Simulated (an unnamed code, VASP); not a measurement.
# TiS2: VASP beside the unnamed code, part 2 of 2

Aim: how closely do two programs agree when they are given the same cell, functional and k mesh? The cell is taken from a series of runs on this material, whose earlier steps may have relaxed, scaled, displaced or heated it; both programs get it as it stands.

VASP 6.6.1 and the unnamed code.

So far: Set-up; VASP: zone-centre phonons, PBE with D3(BJ).

### 3. The unnamed code: zone-centre phonons, PBE with D3(BJ)

Level of this step: the unnamed code beside VASP: Kohn-Sham DFT, plane waves, PBE with D3(BJ) (unnamed code).

The unnamed code runs on its PAW soft_1 files.

The same cell, functional, mesh and smearing now go to the unnamed code, which takes its cutoff from its data sets.

input.yaml reads:

```yaml
crystal:
  lattice:
    - [3.3138591027, 0.0, 0.0]
    - [-1.6569295513, 2.8698861675, 0.0]
    - [0.0, 0.0, 5.3391109277]
  atoms:
    - { symbol: S, position: [0.3333333333, 0.6666666667, 0.2687847816] }
    - { symbol: S, position: [0.6666666667, 0.3333333333, 0.7312152184] }
    - { symbol: Ti, position: [0.0, 0.0, 0.0] }
kpoints:
  mp_grid: { grid: [15, 15, 8] }
hamiltonian:
  xc: pbe
  dispersion: d3bj
  pseudopotentials: { kind: paw, paw: { folder: soft_1 } }
scf:
  occupations: { method: methfessel_paxton, width: 0.2 }
output:
  eigenvalues: true
phonons:
  method: dfpt
```

Run with:

```sh
dft run input.yaml --threads 4 --pin off --max-ram 10240MiB --backend cpu --events-out ev --progress --plain --runs-dir out
```

Numbers of over 12 decimals in the logs are rounded to 6 here.

The program printed:

```text
Engine: dft, x86_64-unknown-linux-gnu
Pseudopotentials: kind: paw
Pseudopotential: S, paw, valence charge 6, recommended cutoff 420 eV (normal), soft_1/S.paw
Pseudopotential: Ti, paw, valence charge 12, recommended cutoff 420 eV (normal), soft_1/Ti.paw
Functional definition: PBE
  parameter kappa = 0.804
  parameter beta = 0.066725
  exchange = pbe_x(kappa = kappa, mu = beta*pi^2/3)
  correlation = pbe_c(beta = beta)
Crystal: 3 atoms, lattice volume = 50.777 Å³
Basis set: ecut = 420 eV, 989 PW (Γ), exchange–correlation on 48×48×72 points (8 copies of the dense FFT grid, shifted against one another)
Bands: 16, of which v1, the nominal top of the filled ones, is band 12 counted from 1 (11 counted from 0)
Symmetry: 12 space group operations
k-points: 488 of 1800 (irreducible under 2 space group operations, time reversal used)
Non-local potential: S, projectors of the file, l = 0: 2, l = 1: 2, l = 2: 1
Non-local potential: Ti, projectors of the file, l = 0: 3, l = 1: 2, l = 2: 3, l = 3: 1
PAW form: soft (Blöchl's): semilocal exchange-correlation on the pseudo side does not see the compensation charge
PAW one-centre angular grid: S, 110 points (default); XC on 64 Gauss nodes
PAW one-centre angular grid: Ti, 590 points (default); XC on 64 Gauss nodes
Initial density: superposition of atomic densities (chi_scale 0.1, normalization cell, long waves kept (reshape's long-wave potential 0.04 eV rms))
Initial wavefunctions: pseudopotential atomic-orbital guess
Functional: x = pbe(κ = 0.804, μ = 0.219515), c = pbe(β = 0.066725)
SCF iter   1: F=—  HF=-4310.828820 eV  |F-HF|=—  |Δ(HF+E_count)|=         —  Δρ=1.03e-1  dr2=1.64e1  ethr=3.10e-3  ⟨swp⟩=5.3  Hψ=41451  notcnv=0
preconditioner: auto → Kerker (q_TF=auto, 2.408 Å⁻¹)  [metal: Δε(μ)=0.000 eV  Ē_g=6.691 eV  σ=0.200 eV  W_gap=0.00  n_scr=10 (ndim 8)  ℏωp=20.8 eV  f_vac=0.000  D(μ)=1.27/eV (n_scr^D=2)]
SCF iter   2: F=—  HF=-4309.549729 eV  |F-HF|=—  |Δ(HF+E_count)|=    1.28e0  S|Δr|=    0.00e0  Δρ=5.34e-2  dr2=5.37e0  ethr=3.10e-3  ⟨swp⟩=2.8  Hψ=14276  notcnv=0  defer=1
SCF iter   3: F=—  HF=-4308.834134 eV  |F-HF|=—  |Δ(HF+E_count)|=   7.16e-1  S|Δr|=    0.00e0  Δρ=1.06e-2  dr2=1.73e-1  ethr=3.10e-3  ⟨swp⟩=3.1  Hψ=13792  notcnv=0  defer=4
SCF iter   4: F=—  HF=-4308.811419 eV  |F-HF|=—  |Δ(HF+E_count)|=   2.27e-2  S|Δr|=    0.00e0  Δρ=3.77e-3  dr2=9.46e-3  ethr=7.19e-4  ⟨swp⟩=1.6  Hψ=11504  notcnv=0
SCF iter   5: F=—  HF=-4308.812179 eV  |F-HF|=—  |Δ(HF+E_count)|=   7.60e-4  S|Δr|=    0.00e0  Δρ=1.47e-3  dr2=1.51e-3  ethr=3.94e-5  ⟨swp⟩=2.2  Hψ=11275  notcnv=0
SCF iter   6: F=—  HF=-4308.812513 eV  |F-HF|=—  |Δ(HF+E_count)|=   3.34e-4  S|Δr|=    0.00e0  Δρ=4.00e-4  dr2=1.11e-4  ethr=6.28e-6  ⟨swp⟩=2.2  Hψ=10959  notcnv=0
SCF iter   7: F=—  HF=-4308.812538 eV  |F-HF|=—  |Δ(HF+E_count)|=   2.50e-5  S|Δr|=    0.00e0  Δρ=7.81e-5  dr2=4.41e-6  ethr=4.65e-7  ⟨swp⟩=2.6  Hψ=13723  notcnv=0
SCF iter   8: F=—  HF=-4308.812540 eV  |F-HF|=—  |Δ(HF+E_count)|=   2.88e-6  S|Δr|=    0.00e0  Δρ=1.91e-5  dr2=2.32e-7  ethr=1.84e-8  ⟨swp⟩=2.1  Hψ=11389  notcnv=0
SCF iter   9: F=—  HF=-4308.812541 eV  |F-HF|=—  |Δ(HF+E_count)|=   8.49e-7  S|Δr|=    0.00e0  Δρ=6.86e-6  dr2=3.22e-8  ethr=9.68e-10  ⟨swp⟩=2.2  Hψ=11336  notcnv=0
SCF iter  10: F=—  HF=-4308.812541 eV  |F-HF|=—  |Δ(HF+E_count)|=   1.18e-9  S|Δr|=    0.00e0  Δρ=6.79e-7  dr2=2.01e-10  ethr=1.34e-10  ⟨swp⟩=2.3  Hψ=11630  notcnv=0
SCF iter  11: F=—  HF=-4308.812541 eV  |F-HF|=—  |Δ(HF+E_count)|=  3.03e-10  S|Δr|=    0.00e0  Δρ=1.97e-7  dr2=1.80e-11  ethr=1.00e-12  ⟨swp⟩=2.4  Hψ=13995  notcnv=0
SCF iter  12: F=-4308.812541 eV  HF=-4308.812541 eV  |F-HF|=9.09e-13  |Δ(HF+E_count)|=  1.55e-11  S|Δr|=    0.00e0  Δρ=4.25e-8  dr2=1.01e-12  ethr=1.00e-12  ⟨swp⟩=6.9  Hψ=36163  notcnv=0
the search or the solves at the SCF's close seem to have found levels that the self-consistency loop had missed (the run counts 4). By its estimate they hold under 1e-12 electrons; where the run keeps them, the occupations were computed again with them
SCF 1 converged in 12 iterations: F = -4308.812541 eV  dr2 = 1.01e-12
  greatest PAW one-centre occupation: 0.999 electrons in one spin orbital (limit 2), on the Ti atom at site 2 (counted from 0), in its partial waves of l = 0
DFPT response loops at Γ: preconditioner auto → Kerker (q_TF=auto, 2.408 Å⁻¹) (partly filled bands, converged f_vac=0.000); β = 1.00, the filter's whole step (`scf.mixing.beta` (0.50) is not read by the response loops under this deck's `scf.mixing.preconditioner`; to damp them name `kerker` or `kerker_dos`, under which they read `scf.mixing.beta`, and type it under 1.00, their step now; both keys bind the ground state too); Broyden in place of MSR1
SCF converged after 12 iterations
Stability not checked: this state was not tested for a lower state beside it, because cold or Methfessel-Paxton smearing, or corrected tetrahedra, fill the levels in a way that the test cannot read (fill_not_monotonic; see scf.lower_state_search)
Free energy (F): -4308.812541 eV
Harris-Foulkes:  -4308.812541 eV  (|F-HF|=9.09e-13)
Internal energy: -4308.814159 eV  (E = F + TS)
E sigma→0 (E₀):  -4308.812946 eV
Entropy (-TS):   0.001618 eV (0.539 meV/atom)
Fermi energy:    9.555859 eV
--- Per-component energies (eV) ---
  E_band       = -174.276016
  E_kinetic    = 493.911273
  E_local      = -1443.353416  (includes V_loc(G=0)·N_el)
  E_nonlocal   = 128.635253
  E_hartree    = 575.580328
  E_xc         = -295.722640
  E_vxc        = -313.277954  (∫ρ·V_xc dr)
  E_paw        = -2258.260631  (= ΣΔE_a)
  E_vpaw       = -191.351751  (= ΣTr[D̂ρ^β])
  E_aug_tail   = -0.000074  (compensation charges beyond the density's cutoff)
  E_ewald      = -1508.291747
  E_disp       = -1.312504  (pairwise vdW)
  E_smearing   = 0.001618  (= −TS)
  E_closure    = 0.000000  (closes the sum)
  Σ components = -4308.812541   (vs F -4308.812541, Δ=0.00e0)
--- Band table (eV; the first three rows and the last of 488) ---
  k-point 0: bands = [... 8 lower, 6.7723, 9.8259, 9.8259, 10.0166, 10.1704, 10.1704, 10.4225, 13.0023]
  k-point 1: bands = [... 8 lower, 6.7863, 9.3915, 9.7619, 9.7619, 10.1664, 10.1664, 10.7956, 13.0955]
  k-point 2: bands = [... 8 lower, 6.8214, 8.4209, 9.6188, 9.6188, 10.1524, 10.1524, 11.0927, 13.3188]
  k-point 487: bands = [... 8 lower, 5.9610, 6.3943, 6.8586, 7.6716, 10.6418, 11.3387, 11.6397, 12.7094]
--- Phonons (Γ-DFPT): 4 representative perturbations + reference, on 488 of 1800 k-points (Σ response iterations 12) ---
  k mesh reduced under 2 symmetry operations, with k and −k counted as one. Each operation leaves every solved perturbation unchanged. A smaller set is not used because it would not reduce the number of displacements times k-points to solve
  ASR residual: 1.887e-5 → 0.000e0 eV/Å²; symmetrization residual: 3.690e-6 eV/Å²
  pairwise dispersion correction: d3bj (s6 = 1.0, s8 = 0.7875, a1 = 0.4289, a2_bohr = 4.4407), with the weights of each atom's references fixed at the reference crystal's, and the forces and stress that the weights' published response gives there kept as a pressure on the atom's counted neighbours (hamiltonian.dispersion)
  ASR residual per site (eV/Å²): 4.00e-6 4.00e-6 1.89e-5
  Γ frequencies (cm⁻¹): 0.00 0.00 0.00 195.52 195.52 250.43 250.43 358.25 402.22
  non-analytic LO–TO correction: not included (Born effective charges unavailable; polar crystals: no LO–TO splitting at Γ)
```

It took 50 s on 4 threads of Intel Xeon at 2.70GHz, shared host; peak memory 1.4 GiB.

In the SCF lines HF is the Harris–Foulkes energy and dr2 the Hartree energy of the density residual, in eV; the loop may stop once dr2 is under the threshold and the program's other checks hold. Hψ counts applications of the Hamiltonian.

### 4. Differences

Known differences besides the potentials themselves: the cutoff is 420 eV in the unnamed code and 500 eV in VASP; the unnamed code takes the dispersion share of the force constants at frozen C6 weights, VASP differentiates the full forces; VASP uses finite displacements, the unnamed code perturbation theory. Total energies have different zeros and are not compared.

Compared:

```csv
quantity,unnamed code,VASP,difference
optical mode 1 to 2 (cm⁻¹),195.5,196.0,-0.23 %
optical mode 3 to 4 (cm⁻¹),250.4,250.4,+0.02 %
optical mode 5 (cm⁻¹),358.2,358.1,+0.04 %
optical mode 6 (cm⁻¹),402.2,403.4,-0.30 %
```

Modes are paired by rising frequency, not by their patterns, so a pair may set unlike modes beside each other; they are those without the splitting of longitudinal modes.

### 5. What came out

```yaml
r_m_s_difference_of_the_optical_zone_centre_modes_each_program_s_sorted_by_frequency_zone_centre_phonons_pbe_with_d3_bj: 0.56 cm⁻¹
```

The r.m.s. difference of the optical zone-centre modes, each program's sorted by frequency is 0.56 cm⁻¹ (zone-centre phonons, PBE with D3(BJ)). Such differences can come from data sets, numerical settings and the points named under the comparisons, not from the functional's error against experiment.

[Lines on the potential files, build, host, timing and source positions are cut from VASP's logs without a mark.]

[Logs are printed without paths, hosts, clocks, repeated set-up lines and the standing remarks that a program may print on its own settings, such as how far it seeks lower states.]

[Hosts, paths, dates, database ids (printed as entryN), source tags and the programs' standing remarks are cut or masked in the printed files.]

[VASP runs that did not converge can be left out without a line of their own.]
